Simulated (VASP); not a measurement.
# GdTl3 (Pm-3m) in VASP: notebook

GdTl3 is run at these levels: PBEsol; tasks: single point.

Everything below comes from runs of VASP 6.6.1. Logs are shortened: lines on timing, memory, paths and dates and some standing lists are left out, and cuts for length are marked.

### 1 The cell of the first run

The structure is cubic, space group Pm-3m (No. 221). The conventional cell has a = 4.390 Å, b = 4.390 Å, c = 4.390 Å, α = 90.00°, β = 90.00°, γ = 90.00°. Within 4.1 Å of Gd (site symmetry m-3m) lie 12 Tl at 3.10 Å. Within 4.1 Å of Tl (site symmetry 4/mmm) lie 4 Gd at 3.10 Å and 8 Tl at 3.10 Å.

### 2 Single point, PBEsol, collinear spin, ferromagnetic start (21.15 Å³/atom)

Contents of INCAR:

```
SYSTEM = GdTl3
PREC = Accurate
ENCUT = 520
EDIFF = 1E-7
ISMEAR = -1
SIGMA = 0.05
LREAL = .FALSE.
LASPH = .TRUE.
NELM = 150
ALGO = Normal
ISIF = 2
LWAVE = .FALSE.
LCHARG = .FALSE.
ISPIN = 2
MAGMOM = 7 0 0 0
LORBIT = 11
LMAXMIX = 6
GGA = PS
NBANDS = 40
```

Contents of KPOINTS:

```
Automatic mesh
0
G
  6 6 6
  0 0 0
```

Contents of POSCAR:

```
GdTl3
1.0
    4.3897938612      0.0000000000      0.0000000000
    0.0000000000      4.3897938612      0.0000000000
    0.0000000000      0.0000000000      4.3897938612
Gd Tl
1 3
Direct
    0.0000000000      0.0000000000      0.0000000000
    0.0000000000      0.5000000000      0.5000000000
    0.5000000000      0.0000000000      0.5000000000
    0.5000000000      0.5000000000      0.0000000000
```

Potentials or basis: VASP PAW PBE potentials, release 64 (Gd, Tl_d).

Started as:

```
$ cat potpaw_PBE.64/Gd/POTCAR potpaw_PBE.64/Tl_d/POTCAR > POTCAR
$ mpirun -np 1 vasp_std > vasp.out
```

OUTCAR:

```text
SYSTEM = GdTl3
   PREC = Accurate
   ENCUT = 520
   EDIFF = 1E-7
   ISMEAR = -1
   LREAL = .FALSE.
   LASPH = .TRUE.
   NELM = 150
   ISIF = 2
   ISPIN = 2
   LORBIT = 11
   GGA = PS

 ion  position               nearest neighbor table
   1  0.000  0.000  0.000-   2 3.10   3 3.10   4 3.10   2 3.10   3 3.10   2 3.10   4 3.10   2 3.10
                             3 3.10   4 3.10   3 3.10   4 3.10
   2  0.000  0.500  0.500-   1 3.10   3 3.10   4 3.10   1 3.10   4 3.10   1 3.10   3 3.10   1 3.10
                             3 3.10   4 3.10   4 3.10   3 3.10
   3  0.500  0.000  0.500-   1 3.10   2 3.10   4 3.10   1 3.10   4 3.10   2 3.10   4 3.10   4 3.10
                             1 3.10   2 3.10   1 3.10   2 3.10
   4  0.500  0.500  0.000-   1 3.10   2 3.10   3 3.10   2 3.10   3 3.10   1 3.10   3 3.10   3 3.10
                             1 3.10   2 3.10   2 3.10   1 3.10

  LATTYP: Found a simple cubic cell.
 ALAT       =     4.3897938612

  Lattice vectors:

 A1 = (   4.3897938612,   0.0000000000,   0.0000000000)
 A2 = (   0.0000000000,   4.3897938612,   0.0000000000)
 A3 = (   0.0000000000,   0.0000000000,   4.3897938612)

Analysis of symmetry for initial positions (statically):
=====================================================================
 Subroutine PRICEL returns:
 Original cell was already a primitive cell.

 Routine SETGRP: Setting up the symmetry group for a
 simple cubic supercell.

 Subroutine GETGRP returns: Found 48 space group operations
 (whereof 48 operations were pure point group operations)
 out of a pool of 48 trial point group operations.

The static configuration has the point symmetry O_h .

Analysis of symmetry for dynamics (positions and initial velocities):
=====================================================================
 Subroutine PRICEL returns:
 Original cell was already a primitive cell.

 Routine SETGRP: Setting up the symmetry group for a
 simple cubic supercell.

 Subroutine GETGRP returns: Found 48 space group operations
 (whereof 48 operations were pure point group operations)
 out of a pool of 48 trial point group operations.

The dynamic configuration has the point symmetry O_h .

Analysis of structural, dynamic, and magnetic symmetry:
=====================================================================
 Subroutine PRICEL returns:
 Original cell was already a primitive cell.

 Routine SETGRP: Setting up the symmetry group for a
 simple cubic supercell.

 Subroutine GETGRP returns: Found 48 space group operations
 (whereof 48 operations were pure point group operations)
 out of a pool of 48 trial point group operations.

The overall configuration has the point symmetry O_h .

 Subroutine INISYM returns: Found 48 space group operations
 (whereof 48 operations are pure point group operations),
 and found     1 'primitive' translations

----------------------------------------------------------------------------------------

                                     Primitive cell

  volume of cell :      84.5926

  direct lattice vectors                    reciprocal lattice vectors
     4.389793861  0.000000000  0.000000000     0.227801130  0.000000000  0.000000000
     0.000000000  4.389793861  0.000000000     0.000000000  0.227801130  0.000000000
     0.000000000  0.000000000  4.389793861     0.000000000  0.000000000  0.227801130

  length of vectors
     4.389793861  4.389793861  4.389793861     0.227801130  0.227801130  0.227801130

  position of ions in fractional coordinates (direct lattice)
     0.000000000  0.000000000  0.000000000
     0.000000000  0.500000000  0.500000000
     0.500000000  0.000000000  0.500000000
     0.500000000  0.500000000  0.000000000

  ion indices of the primitive-cell ions
   primitive index   ion index
                 1           1
                 2           2
                 3           3
                 4           4

----------------------------------------------------------------------------------------

 KPOINTS: Automatic mesh

Automatic generation of k-mesh.
 Grid dimensions read from file:
 generate k-points for:    6    6    6

 Generating k-lattice:

  Cartesian coordinates                     Fractional coordinates (reciprocal lattice)
     0.037966855  0.000000000  0.000000000     0.166666667  0.000000000  0.000000000
     0.000000000  0.037966855  0.000000000     0.000000000  0.166666667  0.000000000
     0.000000000  0.000000000  0.037966855     0.000000000  0.000000000  0.166666667

  Length of vectors
     0.037966855  0.037966855  0.037966855

  Shift w.r.t. Gamma in fractional coordinates (k-lattice)
     0.000000000  0.000000000  0.000000000

 Subroutine IBZKPT returns following result:
 ===========================================

 Found     20 irreducible k-points:

 Following reciprocal coordinates:
            Coordinates               Weight
  0.000000  0.000000  0.000000      1.000000
  0.166667  0.000000  0.000000      6.000000
  0.333333  0.000000  0.000000      6.000000
  0.500000  0.000000  0.000000      3.000000
  0.166667  0.166667  0.000000     12.000000
  0.333333  0.166667  0.000000     24.000000
[... 12 lines left out ...]
  0.500000  0.500000  0.333333      6.000000
  0.500000  0.500000  0.500000      1.000000
   k-points           NKPTS =     20   k-points in BZ     NKDIM =     20   number of bands    NBANDS=     40
   number of dos      NEDOS =    301   number of ions     NIONS =      4
   total plane-waves  NPLWV =  46656
   dimension x,y,z NGX =    36 NGY =   36 NGZ =   36
   dimension x,y,z NGXF=    72 NGYF=   72 NGZF=   72
   ions per type =               1   3
   NGX,Y,Z   is equivalent  to a cutoff of  13.63, 13.63, 13.63 a.u.
   NGXF,Y,Z  is equivalent  to a cutoff of  27.27, 27.27, 27.27 a.u.
 SYSTEM =  GdTl3
   PREC   = accura    normal or accurate (medium, high low for compatibility)
   ISTART =      0    job   : 0-new  1-cont  2-samecut
   ICHARG =      2    charge: 1-file 2-atom 10-const
   ISPIN  =      2    spin polarized calculation?
   LNONCOLLINEAR =      F non collinear calculations
   LSORBIT =      F    spin-orbit coupling
   LASPH  =      T    aspherical Exc in radial PAW
   ENCUT  =  520.0 eV  38.22 Ry    6.18 a.u.   8.16  8.16  8.16*2*pi/ulx,y,z
   NELM   =    150;   NELMIN=  2; NELMDL= -5     # of ELM steps
   EDIFF  = 0.1E-06   stopping-criterion for ELM
   LREAL  =      F    real-space projection
   EDIFFG = 0.1E-05   stopping-criterion for IOM
   NSW    =      0    number of steps for IOM
   IBRION =     -1    ionic relax: 0-MD 1-quasi-New 2-CG
   NFREE  =      0    steps in history (QN), initial steepest desc. (CG)
   ISIF   =      2    stress and relaxation
   ISYM   =      2    0-nonsym 1-usesym 2-fastsym
   POTIM  = 0.5000    time-step for ionic-motion
   TEBEG  =    0.0;   TEEND  =   0.0 temperature during run
   PSTRESS=    0.0 pullay stress
   NELECT =      57.0000    total number of electrons
   NUPDOWN=      -1.0000    fix difference up-down
   EMIN   =  10.00;   EMAX   =-10.00  energy-range for DOS
   EFERMI =   0.00;   METHOD = LEGACY
   ISMEAR =    -1;   SIGMA  =   0.05  broadening in eV -4-tet -1-fermi 0-gaus
   EFERMI_NEDOS =   21; number of points for ismear=-14 and -15
   IALGO  =     38    algorithm
   IMIX   =      4    mixing-type and parameters
     AMIX     =   0.40;   BMIX     =  1.00
     AMIX_MAG =   1.60;   BMIX_MAG =  1.00
  volume/ion in A,a.u.               =      21.15       142.71
  Fermi-wavevector in a.u.,A,eV,Ry     =   1.435233  2.712197 28.026545  2.059893
  Thomas-Fermi vector in A             =   2.554554
   LORBIT       =     11    0 simple, 1 ext, 2 COOP (PROOUT), +10 PAW based schemes
   GGA     = PS    functional components
   LHFCALC =     F    Hartree Fock is set to
   AEXX    =    0.0000 exact exchange contribution
   IVDW    =     0    specifies the selected vdW correction
   LEPSILON=     F    determine dielectric tensor
   LRPA    =     F    only Hartree local field effects (RPA)
 spin polarized calculation
  energy-cutoff  :      520.00
  volume of cell :       84.59
 maximum number of plane-waves:      2301
 NGX is ok and might be reduce to    36
   NGX = 17   NGY = 17   NGZ = 17

 number of electron      56.9999991 magnetization       7.0890357

 Free energy of the ion-electron system (eV)
  ---------------------------------------------------
  ext. energy  EPLUGINS =         0.00000000
  ---------------------------------------------------
  free energy    TOTEN  =       -20.40781450 eV

  energy without entropy =      -20.39540520  energy(sigma->0) =      -20.40160985

 E-fermi :   8.9199     XC(G=0): -12.0744

 val. band max:        8.8322588124   @ k =   0.5000   0.5000   0.0000
 cond. band min:       8.9234178140   @ k =   0.3333   0.3333   0.0000
 fundamental gap:      0.0911590016
 Fermi energy:         8.9198505131

 spin component 1

 k-point     1 :       0.0000    0.0000    0.0000
  band No.  band energies     occupation
      1     -35.9482      1.00000
      2     -13.4605      1.00000
      3     -13.4605      1.00000
      4     -13.4605      1.00000
      5      -3.9042      1.00000
      6      -3.7596      1.00000
[... 849 lines left out ...]
     39      13.9136      0.00000
     40      19.2427      0.00000
 Fermi energy:         8.9198505131

 spin component 2

 k-point     1 :       0.0000    0.0000    0.0000
  band No.  band energies     occupation
      1     -32.8380      1.00000
      2     -11.2656      1.00000
      3     -11.2656      1.00000
      4     -11.2656      1.00000
      5      -3.9142      1.00000
      6      -3.7577      1.00000
[... 849 lines left out ...]
     39      14.8864      0.00000
     40      19.2273      0.00000

------------------------ aborting loop because EDIFF is reached ----------------------------------------

  FORCE on cell =-STRESS in cart. coord.  units (eV):
  Direction    XX          YY          ZZ          XY          YZ          ZX
  --------------------------------------------------------------------------------------
  -------------------------------------------------------------------------------------
  Total        9.8739677      9.8739677      9.8739677     -0.0000000      0.0000000     -0.0000000
  in kB      187.0121839    187.0121839    187.0121839     -0.0000000      0.0000000     -0.0000000
  external PRESSURE =     187.0121839 kB  Pullay stress =       0.0000000 kB

 VOLUME and BASIS-vectors are now :
 -----------------------------------------------------------------------------
  energy-cutoff  :      520.00
  volume of cell :       84.59
      direct lattice vectors                 reciprocal lattice vectors
     4.389793861  0.000000000  0.000000000     0.227801130  0.000000000  0.000000000
     0.000000000  4.389793861  0.000000000     0.000000000  0.227801130  0.000000000
     0.000000000  0.000000000  4.389793861     0.000000000  0.000000000  0.227801130

 POSITION                                       TOTAL-FORCE (eV/Angst)
 -----------------------------------------------------------------------------------
      0.00000      0.00000      0.00000         0.000000      0.000000      0.000000
      0.00000      2.19490      2.19490         0.000000      0.000000      0.000000
      2.19490      0.00000      2.19490         0.000000      0.000000      0.000000
      2.19490      2.19490      0.00000         0.000000      0.000000      0.000000
 -----------------------------------------------------------------------------------
    total drift:                                0.000000      0.000000      0.000000

  FREE ENERGIE OF THE ION-ELECTRON SYSTEM (eV)
  ---------------------------------------------------
  free  energy   TOTEN  =       -20.4078144997 eV

  energy  without entropy=      -20.3954051990  energy(sigma->0) =      -20.40160985

 total charge

# of ion       s       p       d       f       tot
--------------------------------------------------
    1        2.025   5.584   0.703   7.008  15.320
    2        1.103   0.716   9.642   0.000  11.461
    3        1.103   0.716   9.642   0.000  11.461
    4        1.103   0.716   9.642   0.000  11.461
--------------------------------------------------
tot          5.333   7.733  29.628   7.008  49.702

 magnetization (x)

# of ion       s       p       d       f       tot
--------------------------------------------------
    1       -0.003  -0.072   0.118   6.771   6.813
    2       -0.007   0.001   0.002   0.000  -0.004
    3       -0.007   0.001   0.002   0.000  -0.004
    4       -0.007   0.001   0.002   0.000  -0.004
--------------------------------------------------
tot         -0.024  -0.070   0.125   6.771   6.801
```

Wall time 2.7 min (1 thread of Intel Xeon 6975P-C (Granite Rapids), shared host); peak memory 0.31 GiB.

What came out:

| Item | Value |
| --- | --- |
| Free energy | -20.4078 eV |
| Pressure | 18.7 GPa |
| Net moment | 7.09 μB per cell |
| Site moments | Gd +6.81; Tl -0.00 μB |
| Valence electrons inside the program's atomic spheres | Gd 15.32; Tl 11.46 |

Caveat: the cell stands under pressure; the PAW data sets were made with another functional, which shifts forces and pressure a little; spin-orbit coupling is left out, which moves the levels of the heavy elements; semilocal functionals describe open f shells poorly, which spoils levels, moments and volumes. The state reached can hang on the start; a lower one may exist.

### 3 Single point, PBEsol, collinear spin, ferromagnetic start (22.70 Å³/atom)

This run uses another cell than the first one, of 22.70 Å³/atom.

Contents of INCAR:

```
ALGO = Normal
EDIFF = 1E-6
ENCUT = 520
GGA = PS
ISIF = 2
ISMEAR = -1
ISPIN = 2
LASPH = True
LCHARG = False
LMAXMIX = 6
LORBIT = 11
LREAL = False
LWAVE = False
MAGMOM = 7 0 0 0
NBANDS = 40
NELM = 150
PREC = Accurate
SIGMA = 0.05
```

Contents of KPOINTS:

```
k-points
0
Gamma
  6 6 6
```

Contents of POSCAR:

```
GdTl3
1.0
    4.4943518259      0.0000000000      0.0000000000
    0.0000000000      4.4943518259      0.0000000000
    0.0000000000      0.0000000000      4.4943518259
Gd Tl
1 3
Direct
    0.0000000000      0.0000000000      0.0000000000
    0.0000000000      0.5000000000      0.5000000000
    0.5000000000      0.0000000000      0.5000000000
    0.5000000000      0.5000000000      0.0000000000
```

Potentials or basis: VASP PAW PBE potentials, release 64 (Gd, Tl_d).

Started as:

```
$ cat potpaw_PBE.64/Gd/POTCAR potpaw_PBE.64/Tl_d/POTCAR > POTCAR
$ mpirun -np 1 vasp_std > vasp.out
```

Run time: 2.2 min. Hardware: 1 thread of Intel Xeon 6975P-C (Granite Rapids), shared host; peak memory 0.31 GiB.

The run converged. Its results:

- Free energy: -20.9587 eV
- Pressure: 10.1 GPa
- Net moment: 7.08 μB per cell
- Site moments: Gd +6.81; Tl -0.01 μB
- Valence electrons inside the program's atomic spheres: Gd 15.26; Tl 11.39

Levels at points of the mesh, in eV from the Fermi level:
Spin up:
```tsv
k point	band 29	band 30	band 31	band 32	band 33	band 34	band 35	band 36
(0.00, 0.00, 0.00)	-3.76	-1.47	-1.47	-1.47	2.50	2.50	2.50	3.37
(0.50, 0.00, 0.00)	-2.73	-1.57	-1.57	-1.02	1.44	2.35	2.35	2.38
(0.50, 0.50, 0.00)	-4.50	-4.00	-0.43	-0.43	1.30	2.46	2.70	2.90
(0.50, 0.50, 0.50)	-4.54	-3.82	-2.26	-2.26	-2.26	3.19	3.19	3.22
```
Spin down:
```
           k point  band 22  band 23  band 24  band 25  band 26  band 27  band 28  band 29
(0.00, 0.00, 0.00)    -3.68    -1.51    -1.51    -1.51     0.47     0.47     0.47     0.67
(0.50, 0.00, 0.00)    -3.04    -1.32    -1.32    -0.67     0.47     0.47     0.62     0.68
(0.50, 0.50, 0.00)    -6.35    -3.78    -0.02    -0.02     0.53     0.53     0.60     0.65
(0.50, 0.50, 0.50)    -5.88    -4.07    -2.05    -2.05    -2.05     0.62     0.62     0.62
```

Caveat: the cell stands under pressure; the PAW data sets were made with another functional, which shifts forces and pressure a little; spin-orbit coupling is left out, which moves the levels of the heavy elements; semilocal functionals describe open f shells poorly, which spoils levels, moments and volumes.

### 4 Single point, PBEsol, collinear spin, ferromagnetic start (24.24 Å³/atom)

This run uses another cell than the first one, of 24.24 Å³/atom.

Contents of INCAR:

```
PREC = Accurate ; ENCUT = 520
EDIFF = 1E-6 ; ISMEAR = -1
SIGMA = 0.05 ; LREAL = False
LASPH = True ; NELM = 150
ALGO = Normal ; ISIF = 2
LWAVE = False ; LCHARG = True
ISPIN = 2 ; MAGMOM = 7 0 0 0
LORBIT = 11 ; LMAXMIX = 6
GGA = PS ; LELF = True
LVHAR = True ; NBANDS = 40
```

Contents of KPOINTS:

```
regular mesh
0
Gamma
  6 6 6
```

Contents of POSCAR:

```
GdTl3
1.0
    4.5942588499      0.0000000000      0.0000000000
    0.0000000000      4.5942588499      0.0000000000
    0.0000000000      0.0000000000      4.5942588499
Gd Tl
1 3
Direct
    0.0000000000      0.0000000000      0.0000000000
    0.0000000000      0.5000000000      0.5000000000
    0.5000000000      0.0000000000      0.5000000000
    0.5000000000      0.5000000000      0.0000000000
```

Started as:

```
$ cat potpaw_PBE.64/Gd/POTCAR potpaw_PBE.64/Tl_d/POTCAR > POTCAR
$ mpirun -np 1 vasp_std > vasp.out
```

Run time: 2.4 min. Hardware: 1 thread of Intel Xeon 6975P-C (Granite Rapids), shared host; peak memory 0.32 GiB.

The run converged. Its results:

```yaml
Free_energy: -21.2341 eV
Pressure: 4.3 GPa
Net_moment: 7.09 μB per cell
Site_moments: Gd +6.81; Tl -0.00 μB
Valence_electrons_inside_the_program's_atomic_spheres: Gd 15.21; Tl 11.34
```

Levels at points of the mesh, in eV from the Fermi level:
Spin up:
```
           k point  band 30  band 31  band 32  band 33  band 34  band 35
(0.00, 0.00, 0.00)    -1.36    -1.36    -1.36     2.33     2.33     2.33
(0.50, 0.00, 0.00)    -1.42    -1.42    -0.92     1.25     2.17     2.17
(0.50, 0.50, 0.00)    -3.77    -0.37    -0.37     1.23     2.36     2.50
(0.50, 0.50, 0.50)    -3.56    -2.16    -2.16    -2.16     2.77     3.00
```
Spin down:
```
           k point  band 21  band 22  band 23  band 24  band 25  band 26  band 27  band 28  band 29  band 30
(0.00, 0.00, 0.00)    -3.77    -3.77    -1.39    -1.39    -1.39     0.38     0.38     0.38     0.55     0.69
(0.50, 0.00, 0.00)    -7.82    -3.19    -1.18    -1.18    -0.57     0.38     0.38     0.50     0.56     0.57
(0.50, 0.50, 0.00)    -6.28    -6.28    -3.56     0.04     0.04     0.42     0.42     0.49     0.53     0.53
(0.50, 0.50, 0.50)    -5.83    -5.83    -3.72    -1.97    -1.97    -1.97     0.50     0.50     0.50     0.54
```

Caveat: the cell stands under pressure; the PAW data sets were made with another functional, which shifts forces and pressure a little; spin-orbit coupling is left out, which moves the levels of the heavy elements; semilocal functionals describe open f shells poorly, which spoils levels, moments and volumes.

### 5 Summary

```csv
cell,gap on the mesh (eV),pressure (GPa),moment (μB)
"a = 4.390 Å, 4 atoms",none,18.7,7.09
"a = 4.494 Å, 4 atoms",none,10.1,7.08
"a = 4.594 Å, 4 atoms",none,4.3,7.09
```

Alike in all rows: task single point; level PBEsol; potentials or basis VASP PAW PBE potentials, release 64 (Gd, Tl_d); spin collinear, ferromagnetic start; k mesh 6 × 6 × 6; cutoff (eV) 520; smearing fermi-dirac 0.05 eV.

Caveats: the cell stands under pressure; the PAW data sets were made with another functional, which shifts forces and pressure a little; spin-orbit coupling is left out, which moves the levels of the heavy elements; semilocal functionals describe open f shells poorly, which spoils levels, moments and volumes.

Absolute energies hang on the potentials; compare differences alone.

The gap in the log of VASP goes by the Fermi energy; the results here count the filled bands.